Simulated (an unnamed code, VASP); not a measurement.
# HfO2: VASP beside the unnamed code

Wanted: the spread between two codes on one cell, functional and k mesh. The cell is taken from a series of runs on this material, whose earlier steps may have relaxed, scaled, displaced or heated it; both programs get it as it stands.

Program: the unnamed code. Level of theory: plane waves, with VASP 6.6.1 beside it; PBEsol. Results are calculated unless marked as measured.

**1. Starting point**

The structure is trigonal, space group R-3m (No. 166). The conventional cell has a = 3.531 Å, b = 3.531 Å, c = 8.846 Å, α = 90.00°, β = 90.00°, γ = 120.00°. Nearest to O lie 4 Hf at 2.17 to 2.20 Å. Nearest to Hf lie 8 O at 2.17 to 2.20 Å. Farther neighbours and most contacts between anions are not listed.

Structure file:

```
O Hf
1.0
     0.03773    2.53476    2.53476
     2.53476    0.03773    2.53476
     2.53476    2.53476    0.03773
O Hf
2 1
Direct
  0.24887 0.24887 0.24887
  0.75113 0.75113 0.75113
  0.00000 0.00000 0.00000
```

**2. VASP: zone-centre phonons, PBEsol, pair 1**

Second derivatives magnify differences that forces hide, and they need a tight electronic threshold.

Lines of VASP's logs that name or quote its potential files are left out.

The input, INCAR:

```
SYSTEM = HfO2
PREC = Accurate
ENCUT = 600
EDIFF = 1E-08
NELM = 120
ISMEAR = 0
SIGMA = 0.01
LREAL = .FALSE.
ALGO = Normal
GGA = PS
NBANDS = 17
LASPH = .TRUE.
LORBIT = 11
LWAVE = .FALSE.
LCHARG = .FALSE.
ISIF = 2
IBRION = 8
LEPSILON = .TRUE.
GGA_COMPAT = .FALSE.
EFERMI = MIDGAP
KPAR = 2
```

The input, POSCAR:

```
HfO2
1.0
    0.0377329288      2.5347648374      2.5347648374
    2.5347648374      0.0377329288      2.5347648374
    2.5347648374      2.5347648374      0.0377329288
O Hf
2 1
Direct
    0.2488720554      0.2488720554      0.2488720554
    0.7511279446      0.7511279446      0.7511279446
    0.0000000000      0.0000000000      0.0000000000
```

The input, KPOINTS:

```
Automatic mesh
0
Gamma
8 8 8
0 0 0
```

Potentials, in the order of the species: O and Hf_pv (PBE family, release 64).

The run is started by

```
mpirun -np 2 vasp_std
```

Numbers of over 12 decimals in the logs are rounded to 6 here.

Log:

```text
[banner, memory and clock lines left out]
running    2 mpi-ranks, on    1 nodes
 distrk:  each k-point on    1 cores,    2 groups
 distr:  one band on    1 cores,    1 groups

 POSCAR found type information on POSCAR O Hf
 POSCAR found :  2 types and       3 ions
|                                                                             |
|               ----> ADVICE to this user running VASP <----                  |
|                                                                             |
|     You enforced a specific xc type in the INCAR file but a different       |
|     [... a line on the potential file left out ...]
|     I HOPE YOU KNOW WHAT YOU ARE DOING!                                     |
|                                                                             |

 LDA part: xc-table for (Slater+PW92), standard interpolation
 POSCAR, INCAR and KPOINTS ok, starting setup
 FFT: planning ... GRIDC
 FFT: planning ... GRID_SOFT
 FFT: planning ... GRID
 WAVECAR not read
 entering main loop
       N       E                     dE             d eps       ncg     rms          rms(c)
DAV:   1     0.998194893018E+02    0.99819E+02   -0.13899E+04  2210   0.144E+03
DAV:   2    -0.327257730184E+02   -0.13255E+03   -0.12898E+03  2984   0.312E+02
DAV:   3    -0.368288712423E+02   -0.41031E+01   -0.40936E+01  2539   0.494E+01
DAV:   4    -0.368526671153E+02   -0.23796E-01   -0.23790E-01  3002   0.417E+00
DAV:   5    -0.368528106602E+02   -0.14354E-03   -0.14354E-03  2582   0.298E-01    0.516E+01
DAV:   6    -0.318049559755E+02    0.50479E+01   -0.20436E+01  2296   0.324E+01    0.438E+01
DAV:   7    -0.316826236394E+02    0.12233E+00   -0.66824E-01  2536   0.707E+00    0.290E+01
DAV:   8    -0.316515455571E+02    0.31078E-01   -0.21431E-01  2259   0.447E+00    0.751E+00
DAV:   9    -0.316363824837E+02    0.15163E-01   -0.45530E-02  2319   0.188E+00    0.245E+00
DAV:  10    -0.316362656732E+02    0.11681E-03   -0.29378E-03  2699   0.426E-01    0.126E-01
DAV:  11    -0.316362574512E+02    0.82220E-05   -0.15043E-04  2550   0.104E-01    0.149E-01
DAV:  12    -0.316362613698E+02   -0.39187E-05   -0.23482E-05  2459   0.356E-02    0.318E-02
DAV:  13    -0.316362618051E+02   -0.43525E-06   -0.73811E-07  2851   0.737E-03    0.822E-03
DAV:  14    -0.316362618755E+02   -0.70362E-07   -0.45119E-08  2541   0.171E-03    0.372E-04
DAV:  15    -0.316362618735E+02    0.19104E-08   -0.63947E-09  1683   0.605E-04
   1 F= -.31636262E+02 E0= -.31636262E+02  d E =0.000000E+00
 Linear response reoptimize wavefunctions to high precision
DAV:   1    -0.316362618722E+02    0.13097E-08   -0.47671E-10  1446   0.183E-04
DAV:   2    -0.316362618722E+02    0.31378E-10   -0.23662E-11  1154   0.438E-05
 Linear response G [H, r] |phi>, progress :
  Direction:   1
       N       E                     dE             d eps       ncg     rms
RMM:   1    -0.915148016364E+02   -0.91515E+02    0.70194E+02  3258   0.189E+02
RMM:   2    -0.904031997829E+02    0.11116E+01   -0.19597E+01  3559   0.299E+01
RMM:   3    -0.904506881368E+02   -0.47488E-01   -0.94756E-01  4409   0.403E+00
RMM:   4    -0.904575477424E+02   -0.68596E-02   -0.56353E-02  4542   0.847E-01
RMM:   5    -0.904582364848E+02   -0.68874E-03   -0.46179E-03  4621   0.196E-01
RMM:   6    -0.904582768118E+02   -0.40327E-04   -0.36732E-04  4605   0.473E-02
RMM:   7    -0.904582793408E+02   -0.25290E-05   -0.57349E-05  4591   0.122E-02
RMM:   8    -0.904582795602E+02   -0.21941E-06    0.56527E-04  4135   0.342E-03
RMM:   9    -0.904582788772E+02    0.68292E-06    0.35669E-04  3803   0.120E-03
RMM:  10    -0.904582790259E+02   -0.14861E-06    0.14177E-04  3625   0.545E-04
RMM:  11    -0.904582790680E+02   -0.42126E-07    0.72198E-05  3097   0.356E-04
RMM:  12    -0.904582790480E+02    0.19953E-07    0.55976E-05  2680   0.294E-04
RMM:  13    -0.904582789865E+02    0.61567E-07    0.41107E-05  2481   0.276E-04
RMM:  14    -0.904582790475E+02   -0.61051E-07    0.23197E-05  2414   0.266E-04
RMM:  15    -0.904582789831E+02    0.64371E-07    0.31299E-05  2368   0.265E-04
RMM:  16    -0.904582790517E+02   -0.68596E-07    0.25940E-05  2337   0.261E-04
 Linear response G [H, r] |phi>, progress :
  Direction:   2
       N       E                     dE             d eps       ncg     rms
RMM:   1    -0.887963713080E+02   -0.88796E+02    0.78175E+02  3219   0.191E+02
RMM:   2    -0.863598373960E+02    0.24365E+01   -0.20666E+01  3592   0.308E+01
RMM:   3    -0.863854701088E+02   -0.25633E-01   -0.83751E-01  4449   0.403E+00
RMM:   4    -0.863913380895E+02   -0.58680E-02   -0.50081E-02  4631   0.871E-01
RMM:   5    -0.863918659098E+02   -0.52782E-03   -0.45497E-03  4635   0.208E-01
RMM:   6    -0.863918998967E+02   -0.33987E-04   -0.44639E-04  4664   0.545E-02
RMM:   7    -0.863919009975E+02   -0.11008E-05   -0.26964E-05  4625   0.136E-02
[...]
change of polarisation eV/A/(eV/A) component  1 :     0.824    -0.010     0.002
 dielectric tensor                  component  1 :     5.680    -0.054     0.011
 Linear response to external field (no local field effect), progress :
  Direction:   2
       N       E                     dE             d eps       ncg     rms          rms(c)
RMM:   1    -0.351296880697E+00   -0.35130E+00   -0.14108E+00  4767   0.376E+00
RMM:   2    -0.358664456269E+00   -0.73676E-02   -0.98559E-03  3575   0.642E-01
[...]
dielectric tensor                  component  1 :     5.319    -0.036     0.007
 Linear response to external field, progress :
  Direction:   2
       N       E                     dE             d eps       ncg     rms          rms(c)
RMM:   1    -0.386691042449E+00   -0.38669E+00   -0.16102E+00 10741   0.387E+00
RMM:   2    -0.393997466323E+00   -0.73064E-02   -0.12002E-02  8257   0.671E-01    0.155E+00
RMM:   3    -0.387183355465E+00    0.68141E-02   -0.64208E-03  7946   0.593E-01    0.816E-01
RMM:   4    -0.398000774005E+00   -0.10817E-01   -0.74469E-03  8501   0.645E-01    0.156E-01
RMM:   5    -0.400174450282E+00   -0.21737E-02   -0.21200E-04  8608   0.104E-01    0.984E-02
RMM:   6    -0.401953461491E+00   -0.17790E-02   -0.49891E-05  8289   0.576E-02    0.279E-02
RMM:   7    -0.402317102142E+00   -0.36364E-03   -0.33836E-06  8917   0.147E-02    0.134E-02
RMM:   8    -0.402401743010E+00   -0.84641E-04   -0.69138E-07  9215   0.647E-03    0.188E-03
RMM:   9    -0.402417675651E+00   -0.15933E-04   -0.48645E-08  9550   0.147E-03    0.488E-04
RMM:  10    -0.402421776340E+00   -0.41007E-05   -0.26515E-08  9301   0.472E-04    0.159E-04
RMM:  11    -0.402422208337E+00   -0.43200E-06   -0.10464E-07  8258   0.141E-04    0.284E-05
RMM:  12    -0.402421858471E+00    0.34987E-06   -0.15945E-07  5592   0.525E-05    0.151E-05
RMM:  13    -0.402421774732E+00    0.83738E-07   -0.51775E-09  3972   0.442E-05    0.510E-06
 change of polarisation eV/A/(eV/A) component  2 :    -0.004     0.760    -0.001
 dielectric tensor                  component  2 :    -0.023     5.319    -0.006
 Linear response to external field, progress :
  Direction:   3
       N       E                     dE             d eps       ncg     rms          rms(c)
RMM:   1    -0.386704999273E+00   -0.38670E+00   -0.16104E+00 10731   0.386E+00
RMM:   2    -0.393996568756E+00   -0.72916E-02   -0.12012E-02  8250   0.670E-01    0.155E+00
RMM:   3    -0.387183251480E+00    0.68133E-02   -0.64228E-03  7945   0.593E-01    0.816E-01
RMM:   4    -0.398002283543E+00   -0.10819E-01   -0.74473E-03  8497   0.645E-01    0.156E-01
RMM:   5    -0.400173233742E+00   -0.21710E-02   -0.21182E-04  8602   0.104E-01    0.984E-02
RMM:   6    -0.401952163132E+00   -0.17789E-02   -0.49907E-05  8284   0.576E-02    0.279E-02
RMM:   7    -0.402316930794E+00   -0.36477E-03   -0.33833E-06  8929   0.147E-02    0.134E-02
RMM:   8    -0.402401654625E+00   -0.84724E-04   -0.69159E-07  9227   0.647E-03    0.187E-03
RMM:   9    -0.402417608043E+00   -0.15953E-04   -0.43207E-08  9548   0.147E-03    0.489E-04
RMM:  10    -0.402421705972E+00   -0.40979E-05    0.83334E-09  9279   0.472E-04    0.159E-04
RMM:  11    -0.402422148814E+00   -0.44284E-06    0.55358E-08  8261   0.141E-04    0.282E-05
RMM:  12    -0.402421797708E+00    0.35111E-06   -0.52226E-08  5577   0.526E-05    0.154E-05
RMM:  13    -0.402421715450E+00    0.82258E-07    0.18199E-11  3958   0.442E-05    0.502E-06
 change of polarisation eV/A/(eV/A) component  3 :    -0.004    -0.001     0.760
 dielectric tensor                  component  3 :    -0.025    -0.004     5.319
 Linear response DOF=           2
 Linear response progress:
  Degree of freedom:   1/  2
       N       E                     dE             d eps       ncg     rms          rms(c)
RMM:   1    -0.373892841416E+00   -0.37389E+00    0.23743E-01 11084   0.378E+00
RMM:   2    -0.362945632753E+00    0.10947E-01   -0.10468E-02  7881   0.681E-01    0.710E-01
RMM:   3    -0.364303041698E+00   -0.13574E-02   -0.84072E-04  7553   0.181E-01    0.429E-01
RMM:   4    -0.366511287958E+00   -0.22082E-02   -0.71021E-04  7609   0.177E-01    0.457E-02
RMM:   5    -0.366261184560E+00    0.25010E-03   -0.35085E-05  8635   0.347E-02    0.285E-02
RMM:   6    -0.366222259676E+00    0.38925E-04   -0.16296E-06  9240   0.643E-03    0.259E-02
RMM:   7    -0.366219619787E+00    0.26399E-05   -0.10197E-07  9112   0.139E-03    0.189E-02
RMM:   8    -0.366216469818E+00    0.31500E-05   -0.84003E-08  8982   0.237E-03    0.700E-03
RMM:   9    -0.366218716894E+00   -0.22471E-05   -0.81439E-09  9528   0.539E-04    0.333E-03
RMM:  10    -0.366219467193E+00   -0.75030E-06   -0.40118E-09  9365   0.106E-04    0.115E-03
RMM:  11    -0.366219586817E+00   -0.11962E-06   -0.13502E-08  9391   0.757E-05    0.850E-04
RMM:  12    -0.366219457259E+00    0.12956E-06   -0.16245E-08 10067   0.268E-05    0.280E-04
RMM:  13    -0.366219455302E+00    0.19577E-08   -0.24763E-08  9814   0.138E-05    0.767E-06
 first order change of Fermi-energy  -0.12620E-01
 force on displaced ion       1 direction 1 : -11.464   0.150   0.150
 Born effective charge ion    1 direction 1 :  -2.763   0.016   0.016
 Linear response progress:
  Degree of freedom:   2/  2
       N       E                     dE             d eps       ncg     rms          rms(c)
RMM:   1    -0.233179570780E+00   -0.23318E+00    0.22029E+00  6150   0.972E+00
RMM:   2    -0.225908383408E+00    0.72712E-02   -0.28602E-02  7678   0.116E+00    0.820E-01
RMM:   3    -0.225042186956E+00    0.86620E-03   -0.10030E-03  9482   0.158E-01    0.432E-01
RMM:   4    -0.224353359134E+00    0.68883E-03   -0.11721E-04 10192   0.670E-02    0.194E-01
RMM:   5    -0.223963439958E+00    0.38992E-03   -0.21982E-05 10207   0.339E-02    0.195E-02
RMM:   6    -0.223975676831E+00   -0.12237E-04   -0.30722E-06 10508   0.992E-03    0.166E-02
RMM:   7    -0.223978573634E+00   -0.28968E-05   -0.43883E-08 11207   0.285E-03    0.147E-02
RMM:   8    -0.223978300329E+00    0.27331E-06   -0.61685E-06 10273   0.107E-03    0.341E-03
RMM:   9    -0.223975098580E+00    0.32017E-05   -0.35314E-06 10671   0.676E-04    0.861E-04
RMM:  10    -0.223975347074E+00   -0.24849E-06   -0.26334E-06 11095   0.200E-04    0.110E-04
RMM:  11    -0.223975478136E+00   -0.13106E-06   -0.15829E-06 11848   0.830E-05    0.672E-05
RMM:  12    -0.223975522893E+00   -0.44758E-07   -0.87268E-07 11642   0.393E-05    0.683E-05
RMM:  13    -0.223975526592E+00   -0.36983E-08   -0.39875E-07 11462   0.243E-05    0.107E-05
RMM:  14    -0.223975529177E+00   -0.25856E-08   -0.21121E-07  9762   0.165E-05    0.991E-06
RMM:  15    -0.223975530988E+00   -0.18105E-08   -0.10267E-07  8215   0.133E-05    0.396E-06
RMM:  16    -0.223975532980E+00   -0.19925E-08   -0.49680E-08  7493   0.118E-05    0.168E-06
 first order change of Fermi-energy  -0.80952E-05
 force on displaced ion       3 direction 1 :  -5.765   0.390   0.390
 Born effective charge ion    3 direction 1 :   5.525  -0.031  -0.031
 Born effective charges drift removed
 Linear response finished
```

(Part 1 of 3 ends here.)

[Lines on the potential files, build, host, timing and source positions are cut from VASP's logs without a mark.]

[Logs are printed without paths, hosts, clocks, repeated set-up lines and the standing remarks that a program may print on its own settings, such as how far it seeks lower states.]

[Hosts, paths, dates, database ids (printed as entryN), source tags and the programs' standing remarks are cut or masked in the printed files.]

[VASP runs that did not converge can be left out without a line of their own.]
